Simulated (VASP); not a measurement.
# Ba, self-consistent run: which settings are enough?

Ba, I4/mmm (no. 139), 1 atom in the cell. LDA, spin-orbit coupling; PAW potentials Ba_sv (LDA set). VASP 6.6.1.

Wanted: stress within 0.2 GPa.

What the run is for: stress; Accuracy asked: standard.

POSCAR:
```
Ba
1.0
   -2.5065000000      2.5065000000      2.4814350000
    2.5065000000     -2.5065000000      2.4814350000
    2.5065000000      2.5065000000     -2.4814350000
Ba
1
Direct
    0.0000000000      0.0000000000      0.0000000000
```

The series start from Plane-wave cutoff (eV): 240; Smearing width (eV): 0.07; k-point mesh: 10 × 10 × 10; Precision mode (PREC): Accurate; Electronic threshold (eV): 1e-6; Support grid and gradient cutoff: ADDGRID=False GGA_COMPAT=False. Each series keeps the choices made before it, and each single choice may use up half of a tolerance.

## Plane-wave cutoff (eV)

| Plane-wave cutoff (eV) | Stress, largest deviation (GPa) | SCF iterations | Time (s) |
|---|---|---|---|
| 180 | 0.08 | 11 | 43 |
| 210 | 0.10 | 11 | 42 |
| 240 | 0.10 | 11 | 52 |
| 280 | 0.04 | 11 | 51 |
| 330 | 0.00 | 10 | 92 |
| 410 | 0.02 | 11 | 135 |
| 550 (reference) | 0.00 | 10 | 178 |

Chosen: 280, the loosest value from which every tighter one stays within half of the tolerance.

## Smearing width (eV)

| Smearing width (eV) | Stress, largest deviation (GPa) | SCF iterations | Time (s) |
|---|---|---|---|
| 0.3 | 0.01 | 11 | 51 |
| 0.2 | 0.02 | 11 | 51 |
| 0.15 | 0.02 | 11 | 51 |
| 0.1 | 0.02 | 11 | 51 |
| 0.07 | 0.01 | 11 | 51 |
| 0.04 (reference) | 0.00 | 11 | 50 |

Chosen: 0.3.

These runs use the 10 × 10 × 10 mesh.

## k-point mesh

| k-point mesh | Stress, largest deviation (GPa) | SCF iterations | Time (s) |
|---|---|---|---|
| 3 × 3 × 3 | 0.47 | 11 | 5.0 |
| 4 × 4 × 4 | 0.27 | 10 | 8.1 |
| 6 × 6 × 6 | 0.03 | 11 | 16 |
| 7 × 7 × 7 | 0.01 | 11 | 22 |
| 9 × 9 × 9 | 0.00 | 11 | 38 |
| 10 × 10 × 10 | 0.00 | 11 | 51 |
| 12 × 12 × 12 | 0.00 | 11 | 85 |
| 15 × 15 × 15 (reference) | 0.00 | 11 | 156 |

Chosen: 6 × 6 × 6.

## Precision mode (PREC)

| Precision mode (PREC) | Stress, largest deviation (GPa) | SCF iterations | Time (s) |
|---|---|---|---|
| SingleN | 0.02 | 11 | 12 |
| Normal | 0.00 | 11 | 13 |
| Accurate (reference) | 0.00 | 11 | 16 |

Chosen: SingleN.

## Electronic threshold (eV)

| Electronic threshold (eV) | Stress, largest deviation (GPa) | SCF iterations | Time (s) |
|---|---|---|---|
| 0.001 | 0.09 | 8 | 9.2 |
| 0.0001 | 0.05 | 8 | 9.4 |
| 1e-5 | 0.01 | 10 | 10 |
| 1e-6 | 0.00 | 11 | 12 |
| 1e-7 | 0.00 | 12 | 13 |
| 1e-8 (reference) | 0.00 | 13 | 14 |

Chosen: 0.001.

## Support grid and gradient cutoff

| Support grid and gradient cutoff | Stress, largest deviation (GPa) | SCF iterations | Time (s) |
|---|---|---|---|
| ADDGRID=False GGA_COMPAT=False | 0.00 | 8 | 9.2 |
| ADDGRID=True GGA_COMPAT=False | 0.02 | 8 | 8.2 |
| ADDGRID=False GGA_COMPAT=True | 0.00 | 8 | 8.7 |

Chosen: ADDGRID=False GGA_COMPAT=False; no other choice that stays within half of the tolerance saves 30 % of the time.

## All choices together

| Input | Stress, largest deviation (GPa) | Time (s) |
|---|---|---|
| the program's defaults (naive) | 0.10 | 2.2 |
| chosen settings | 0.02 | 9.2 |
| reference settings throughout | 0.00 | 675 |

The tolerance is met.

Values of the reference run: Stress: -1.253, 0, 0, 0, -1.253, 0, 0, 0, -1.211 GPa.

## The input

INCAR:
```
GGA = CA
LSORBIT = T
MAGMOM = 0 0 0
LORBIT = 11
ISMEAR = 0
SIGMA = 0.3
LWAVE = F
LCHARG = F
ISIF = 2
PREC = SingleN
LASPH = T
LREAL = F
ALGO = Normal
EDIFF = 0.001
NELM = 200
GGA_COMPAT = F
ENCUT = 280
ADDGRID = F
```

KPOINTS:
```
Automatic mesh
0
Gamma
  6 6 6
  0 0 0
```

Commands:
```
cat potpaw_LDA.64/Ba_sv/POTCAR > POTCAR
mpirun -np 1 vasp_ncl > vasp.out
```

The naive input happens to agree within the tolerance here, in 2.2 s.

The chosen input took VASP 6.6.1 9.2 s on 1 core (Intel Xeon Platinum 8259CL @ 2.50GHz (Skylake/Cascade Lake)), a shared host.

## An input that fails: one k point for a small cell

It runs to its end, but against the unchanged starting input it is off by 5.85 GPa in the stress.

k mesh: 10 × 10 × 10 becomes 1 × 1 × 1.

Changes against the starting input:
```
- NELM = 200
+ NELM = 93
```
